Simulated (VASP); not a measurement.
# Co3W (Pm-3m) in VASP: settings compared

Co3W is run at these levels: PBEsol+D3(BJ), LDA; tasks: single point.

Everything below comes from runs of VASP 6.6.1. Logs are shortened: lines on timing, memory, paths and dates and some standing lists are left out, and cuts for length are marked.

## 1. The cell of the first run

Symmetry: Pm-3m, No. 221, cubic system. The conventional cell has a = 3.522 Å, b = 3.522 Å, c = 3.522 Å, α = 90.00°, β = 90.00°, γ = 90.00°. Within 3.3 Å of Co (site symmetry 4/mmm) lie 8 Co at 2.49 Å and 4 W at 2.49 Å. Within 3.3 Å of W (site symmetry m-3m) lie 12 Co at 2.49 Å.

## 2. Single point, PBEsol+D3(BJ), collinear spin, ferromagnetic start

File INCAR:

```
  PREC = Accurate
  ENCUT = 520
  EDIFF = 1E-6
  ISMEAR = -1
  SIGMA = 0.01
  LREAL = False
  LASPH = True
  NELM = 150
  ALGO = Normal
  ISIF = 2
  LWAVE = False
  LCHARG = False
  ISPIN = 2
  MAGMOM = 2.5 2.5 2.5 0
  LORBIT = 11
  LMAXMIX = 4
  GGA = PS
  IVDW = 12
  NBANDS = 32
```

File KPOINTS:

```
regular mesh
0
Gamma
  8 8 8
```

File POSCAR:

```
Co3W
1.0
    3.5224230416      0.0000000000      0.0000000000
    0.0000000000      3.5224230416      0.0000000000
    0.0000000000      0.0000000000      3.5224230416
Co W
3 1
Direct
    0.5000000000      0.5000000000      0.0000000000
    0.0000000000      0.5000000000      0.5000000000
    0.5000000000      0.0000000000      0.5000000000
    0.0000000000      0.0000000000      0.0000000000
```

Potentials or basis: VASP PAW PBE potentials, release 64 (Co, W_sv).

The run is started by

```console
> cat potpaw_PBE.64/Co/POTCAR potpaw_PBE.64/W_sv/POTCAR > POTCAR
> mpirun -np 1 vasp_std > vasp.out
```

OUTCAR:

```text
PREC = Accurate
   ENCUT = 520
   EDIFF = 1E-6
   ISMEAR = -1
   LREAL = False
   LASPH = True
   NELM = 150
   ISIF = 2
   ISPIN = 2
   LORBIT = 11
   GGA = PS
   IVDW = 12
 IVDW          = 12

 ion  position               nearest neighbor table
   1  0.500  0.500  0.000-   2 2.49   3 2.49   4 2.49   2 2.49   3 2.49   3 2.49   4 2.49   3 2.49
                             2 2.49   4 2.49   2 2.49   4 2.49
   2  0.000  0.500  0.500-   1 2.49   3 2.49   4 2.49   1 2.49   4 2.49   3 2.49   4 2.49   4 2.49
                             1 2.49   3 2.49   1 2.49   3 2.49
   3  0.500  0.000  0.500-   1 2.49   2 2.49   4 2.49   1 2.49   4 2.49   1 2.49   2 2.49   1 2.49
                             2 2.49   4 2.49   4 2.49   2 2.49
   4  0.000  0.000  0.000-   1 2.49   2 2.49   3 2.49   2 2.49   3 2.49   1 2.49   2 2.49   2 2.49
                             1 2.49   3 2.49   3 2.49   1 2.49

  LATTYP: Found a simple cubic cell.
 ALAT       =     3.5224230416

  Lattice vectors:

 A1 = (   3.5224230416,   0.0000000000,   0.0000000000)
 A2 = (   0.0000000000,   3.5224230416,   0.0000000000)
 A3 = (   0.0000000000,   0.0000000000,   3.5224230416)

Analysis of symmetry for initial positions (statically):
=====================================================================
 Subroutine PRICEL returns:
 Original cell was already a primitive cell.

 Routine SETGRP: Setting up the symmetry group for a
 simple cubic supercell.

 Subroutine GETGRP returns: Found 48 space group operations
 (whereof 48 operations were pure point group operations)
 out of a pool of 48 trial point group operations.

The static configuration has the point symmetry O_h .

Analysis of symmetry for dynamics (positions and initial velocities):
=====================================================================
 Subroutine PRICEL returns:
 Original cell was already a primitive cell.

 Routine SETGRP: Setting up the symmetry group for a
 simple cubic supercell.

 Subroutine GETGRP returns: Found 48 space group operations
 (whereof 48 operations were pure point group operations)
 out of a pool of 48 trial point group operations.

The dynamic configuration has the point symmetry O_h .

Analysis of structural, dynamic, and magnetic symmetry:
=====================================================================
 Subroutine PRICEL returns:
 Original cell was already a primitive cell.

 Routine SETGRP: Setting up the symmetry group for a
 simple cubic supercell.

 Subroutine GETGRP returns: Found 48 space group operations
 (whereof 48 operations were pure point group operations)
 out of a pool of 48 trial point group operations.

The overall configuration has the point symmetry O_h .

 Subroutine INISYM returns: Found 48 space group operations
 (whereof 48 operations are pure point group operations),
 and found     1 'primitive' translations

----------------------------------------------------------------------------------------

                                     Primitive cell

  volume of cell :      43.7043

  direct lattice vectors                    reciprocal lattice vectors
     3.522423042  0.000000000  0.000000000     0.283895486  0.000000000  0.000000000
     0.000000000  3.522423042  0.000000000     0.000000000  0.283895486  0.000000000
     0.000000000  0.000000000  3.522423042     0.000000000  0.000000000  0.283895486

  length of vectors
     3.522423042  3.522423042  3.522423042     0.283895486  0.283895486  0.283895486

  position of ions in fractional coordinates (direct lattice)
     0.500000000  0.500000000  0.000000000
     0.000000000  0.500000000  0.500000000
     0.500000000  0.000000000  0.500000000
     0.000000000  0.000000000  0.000000000

  ion indices of the primitive-cell ions
   primitive index   ion index
                 1           1
                 2           2
                 3           3
                 4           4

----------------------------------------------------------------------------------------

 KPOINTS: regular mesh

Automatic generation of k-mesh.
 Grid dimensions read from file:
 generate k-points for:    8    8    8

 Generating k-lattice:

  Cartesian coordinates                     Fractional coordinates (reciprocal lattice)
     0.035486936  0.000000000  0.000000000     0.125000000  0.000000000  0.000000000
     0.000000000  0.035486936  0.000000000     0.000000000  0.125000000  0.000000000
     0.000000000  0.000000000  0.035486936     0.000000000  0.000000000  0.125000000

  Length of vectors
     0.035486936  0.035486936  0.035486936

  Shift w.r.t. Gamma in fractional coordinates (k-lattice)
     0.000000000  0.000000000  0.000000000

 Subroutine IBZKPT returns following result:
 ===========================================

 Found     35 irreducible k-points:

 Following reciprocal coordinates:
            Coordinates               Weight
  0.000000  0.000000  0.000000      1.000000
  0.125000  0.000000  0.000000      6.000000
  0.250000  0.000000  0.000000      6.000000
  0.375000  0.000000  0.000000      6.000000
  0.500000  0.000000  0.000000      3.000000
  0.125000  0.125000  0.000000     12.000000
[... 16 lines left out ...]
  0.375000  0.375000  0.125000     24.000000
  0.500000  0.375000  0.125000     24.000000
 [... further k-points ...]
   k-points           NKPTS =     35   k-points in BZ     NKDIM =     35   number of bands    NBANDS=     32
   number of dos      NEDOS =    301   number of ions     NIONS =      4
   total plane-waves  NPLWV =  21952
   dimension x,y,z NGX =    28 NGY =   28 NGZ =   28
   dimension x,y,z NGXF=    56 NGYF=   56 NGZF=   56
   ions per type =               3   1
   NGX,Y,Z   is equivalent  to a cutoff of  13.22, 13.22, 13.22 a.u.
   NGXF,Y,Z  is equivalent  to a cutoff of  26.43, 26.43, 26.43 a.u.
 SYSTEM =  unknown system
   PREC   = accura    normal or accurate (medium, high low for compatibility)
   ISTART =      0    job   : 0-new  1-cont  2-samecut
   ICHARG =      2    charge: 1-file 2-atom 10-const
   ISPIN  =      2    spin polarized calculation?
   LNONCOLLINEAR =      F non collinear calculations
   LSORBIT =      F    spin-orbit coupling
   LASPH  =      T    aspherical Exc in radial PAW
   ENCUT  =  520.0 eV  38.22 Ry    6.18 a.u.   6.55  6.55  6.55*2*pi/ulx,y,z
   NELM   =    150;   NELMIN=  2; NELMDL= -5     # of ELM steps
   EDIFF  = 0.1E-05   stopping-criterion for ELM
   LREAL  =      F    real-space projection
   EDIFFG = 0.1E-04   stopping-criterion for IOM
   NSW    =      0    number of steps for IOM
   IBRION =     -1    ionic relax: 0-MD 1-quasi-New 2-CG
   NFREE  =      0    steps in history (QN), initial steepest desc. (CG)
   ISIF   =      2    stress and relaxation
   ISYM   =      2    0-nonsym 1-usesym 2-fastsym
   POTIM  = 0.5000    time-step for ionic-motion
   TEBEG  =    0.0;   TEEND  =   0.0 temperature during run
   PSTRESS=    0.0 pullay stress
   NELECT =      41.0000    total number of electrons
   NUPDOWN=      -1.0000    fix difference up-down
   EMIN   =  10.00;   EMAX   =-10.00  energy-range for DOS
   EFERMI =   0.00;   METHOD = LEGACY
   ISMEAR =    -1;   SIGMA  =   0.01  broadening in eV -4-tet -1-fermi 0-gaus
   EFERMI_NEDOS =   21; number of points for ismear=-14 and -15
   IALGO  =     38    algorithm
   IMIX   =      4    mixing-type and parameters
     AMIX     =   0.40;   BMIX     =  1.00
     AMIX_MAG =   1.60;   BMIX_MAG =  1.00
  volume/ion in A,a.u.               =      10.93        73.73
  Fermi-wavevector in a.u.,A,eV,Ry     =   1.602610  3.028494 34.944657  2.568360
  Thomas-Fermi vector in A             =   2.699404
   LORBIT       =     11    0 simple, 1 ext, 2 COOP (PROOUT), +10 PAW based schemes
   GGA     = PS    functional components
   LHFCALC =     F    Hartree Fock is set to
   AEXX    =    0.0000 exact exchange contribution
   IVDW    =    12    specifies the selected vdW correction
   LEPSILON=     F    determine dielectric tensor
   LRPA    =     F    only Hartree local field effects (RPA)
 spin polarized calculation
  energy-cutoff  :      520.00
  volume of cell :       43.70
 maximum number of plane-waves:      1208
 NGX is ok and might be reduce to    28
   NGX = 13   NGY = 13   NGZ = 13

 number of electron      40.9999975 magnetization       0.6360877

 Free energy of the ion-electron system (eV)
  ---------------------------------------------------
  ext. energy  EPLUGINS =         0.00000000
  ---------------------------------------------------
  free energy    TOTEN  =       -37.37487674 eV

  energy without entropy =      -37.37370012  energy(sigma->0) =      -37.37428843

 E-fermi :  12.0100     XC(G=0): -14.2530

 val. band max:       12.0077129115   @ k =   0.2500   0.2500   0.2500
 cond. band min:      12.0128676580   @ k =   0.2500   0.1250   0.0000
 fundamental gap:      0.0051547465
 Fermi energy:        12.0099698887

 spin component 1

 k-point     1 :       0.0000    0.0000    0.0000
  band No.  band energies     occupation
      1     -62.3616      1.00000
      2     -26.5743      1.00000
      3     -26.5743      1.00000
      4     -26.5743      1.00000
      5       2.2265      1.00000
      6       5.6811      1.00000
[... 24 lines left out ...]
     31      24.6295      0.00000
     32      24.6295      0.00000

 k-point     2 :       0.1250    0.0000    0.0000
  band No.  band energies     occupation
      1     -62.3611      1.00000
      2     -26.5878      1.00000
      3     -26.5750      1.00000
      4     -26.5750      1.00000
      5       2.4683      1.00000
      6       5.8200      1.00000
[... 24 lines left out ...]
     31      24.9181      0.00000
     32      24.9181      0.00000
[... 733 lines left out ...]
     31      24.0352      0.00000
     32      25.2259      0.00000

 k-point    24 :       0.5000    0.3750    0.1250
  band No.  band energies     occupation
      1     -62.3571      1.00000
      2     -26.6491      1.00000
      3     -26.6370      1.00000
      4     -26.5895      1.00000
      5       6.4646      1.00000
      6       6.5407      1.00000
[... 24 lines left out ...]
     31      24.1835      0.00000
     32      25.4579      0.00000

 [... further k-points ...]

 spin component 2

 k-point     1 :       0.0000    0.0000    0.0000
  band No.  band energies     occupation
      1     -62.3995      1.00000
      2     -26.6248      1.00000
      3     -26.6248      1.00000
      4     -26.6248      1.00000
      5       2.2115      1.00000
      6       5.7309      1.00000
[... 24 lines left out ...]
     31      24.6331      0.00000
     32      24.6331      0.00000

 k-point     2 :       0.1250    0.0000    0.0000
  band No.  band energies     occupation
      1     -62.3990      1.00000
      2     -26.6383      1.00000
      3     -26.6255      1.00000
      4     -26.6255      1.00000
      5       2.4534      1.00000
      6       5.8697      1.00000
[... 24 lines left out ...]
     31      24.9249      0.00000
     32      24.9249      0.00000
[... 733 lines left out ...]
     31      24.1003      0.00000
     32      25.2644      0.00000

 k-point    24 :       0.5000    0.3750    0.1250
  band No.  band energies     occupation
      1     -62.3950      1.00000
      2     -26.6997      1.00000
      3     -26.6876      1.00000
      4     -26.6400      1.00000
      5       6.4746      1.00000
      6       6.5531      1.00000
[... 24 lines left out ...]
     31      24.2563      0.00000
     32      25.4777      0.00000

 [... further k-points ...]

------------------------ aborting loop because EDIFF is reached ----------------------------------------

 Edisp (eV)   -2.08617

 E8    (eV) :    -1.4365

  FORCE on cell =-STRESS in cart. coord.  units (eV):
  Direction    XX          YY          ZZ          XY          YZ          ZX
  --------------------------------------------------------------------------------------
  -------------------------------------------------------------------------------------
  Total      -0.06888    -0.06888    -0.06888     0.00000    -0.00000     0.00000
  in kB      -2.52515    -2.52515    -2.52515     0.00000    -0.00000     0.00000
  external pressure =       -2.53 kB  Pullay stress =        0.00 kB

 VOLUME and BASIS-vectors are now :
 -----------------------------------------------------------------------------
  energy-cutoff  :      520.00
  volume of cell :       43.70
      direct lattice vectors                 reciprocal lattice vectors
     3.522423042  0.000000000  0.000000000     0.283895486  0.000000000  0.000000000
     0.000000000  3.522423042  0.000000000     0.000000000  0.283895486  0.000000000
     0.000000000  0.000000000  3.522423042     0.000000000  0.000000000  0.283895486

 POSITION                                       TOTAL-FORCE (eV/Angst)
 -----------------------------------------------------------------------------------
      1.76121      1.76121      0.00000         0.000000      0.000000      0.000000
      0.00000      1.76121      1.76121         0.000000      0.000000      0.000000
      1.76121      0.00000      1.76121         0.000000      0.000000      0.000000
      0.00000      0.00000      0.00000         0.000000      0.000000      0.000000
 -----------------------------------------------------------------------------------
    total drift:                                0.000000      0.000000      0.000000

  FREE ENERGIE OF THE ION-ELECTRON SYSTEM (eV)
  ---------------------------------------------------
  free  energy   TOTEN  =       -39.4610507755 eV

  energy  without entropy=      -39.4598741513  energy(sigma->0) =      -39.46046246

 total charge

# of ion       s       p       d       tot
------------------------------------------
    1        0.534   0.640   7.413   8.588
    2        0.534   0.640   7.413   8.588
    3        0.534   0.640   7.413   8.588
    4        2.462   6.360   3.351  12.173
--------------------------------------------------
tot          4.066   8.281  25.590  37.937

 magnetization (x)

# of ion       s       p       d       tot
------------------------------------------
    1       -0.002  -0.009   0.260   0.249
    2       -0.002  -0.009   0.260   0.249
    3       -0.002  -0.009   0.260   0.249
    4       -0.003  -0.010  -0.079  -0.092
--------------------------------------------------
tot         -0.010  -0.036   0.701   0.655
```

Run time: 53 s. Hardware: 1 thread of Intel Xeon 6975P-C (Granite Rapids), shared host; peak memory 0.22 GiB.

Results:

```yaml
Free_energy: -39.4611 eV
Pressure: -0.3 GPa
Net_moment: 0.64 μB per cell
Site_moments: Co +0.25; W -0.09 μB
Valence_electrons_inside_the_program's_atomic_spheres: Co 8.59; W 12.17
Dispersion_energy_per_atom: -0.522 eV
```

Levels at points of the mesh, in eV from the Fermi level:
Spin up:
| k point | band 18 | band 19 | band 20 | band 21 | band 22 | band 23 | band 24 | band 25 |
| --- | --- | --- | --- | --- | --- | --- | --- | --- |
| (0.00, 0.00, 0.00) | 0.18 | 0.18 | 0.18 | 1.95 | 1.95 | 2.82 | 2.82 | 2.82 |
| (0.50, 0.00, 0.00) | -1.26 | -1.20 | -0.40 | -0.08 | -0.08 | 0.18 | 1.03 | 1.28 |
| (0.50, 0.50, 0.00) | -1.35 | -1.35 | -1.15 | -0.93 | 0.60 | 0.60 | 1.11 | 1.74 |
| (0.50, 0.50, 0.50) | -0.07 | -0.07 | -0.07 | 0.23 | 0.23 | 0.23 | 1.59 | 1.59 |
Spin down:
```
           k point  band 17  band 18  band 19  band 20  band 21  band 22  band 23  band 24
(0.00, 0.00, 0.00)     0.15     0.57     0.57     0.57     2.08     2.08     2.82     2.82
(0.50, 0.00, 0.00)    -1.00    -1.00    -0.96    -0.20     0.08     0.08     0.57     1.20
(0.50, 0.50, 0.00)    -1.34    -1.17    -1.17    -0.96    -0.57     0.75     0.75     1.04
(0.50, 0.50, 0.50)    -0.60     0.21     0.21     0.21     0.28     0.28     0.28     1.80
```

Caveat: the PAW data sets were made with another functional, which shifts forces and pressure a little; spin-orbit coupling is left out, which moves the levels of the heavy elements; pairwise dispersion overbinds metals, which lowers pressure and volume.

(Part 1 of 2 ends here.)
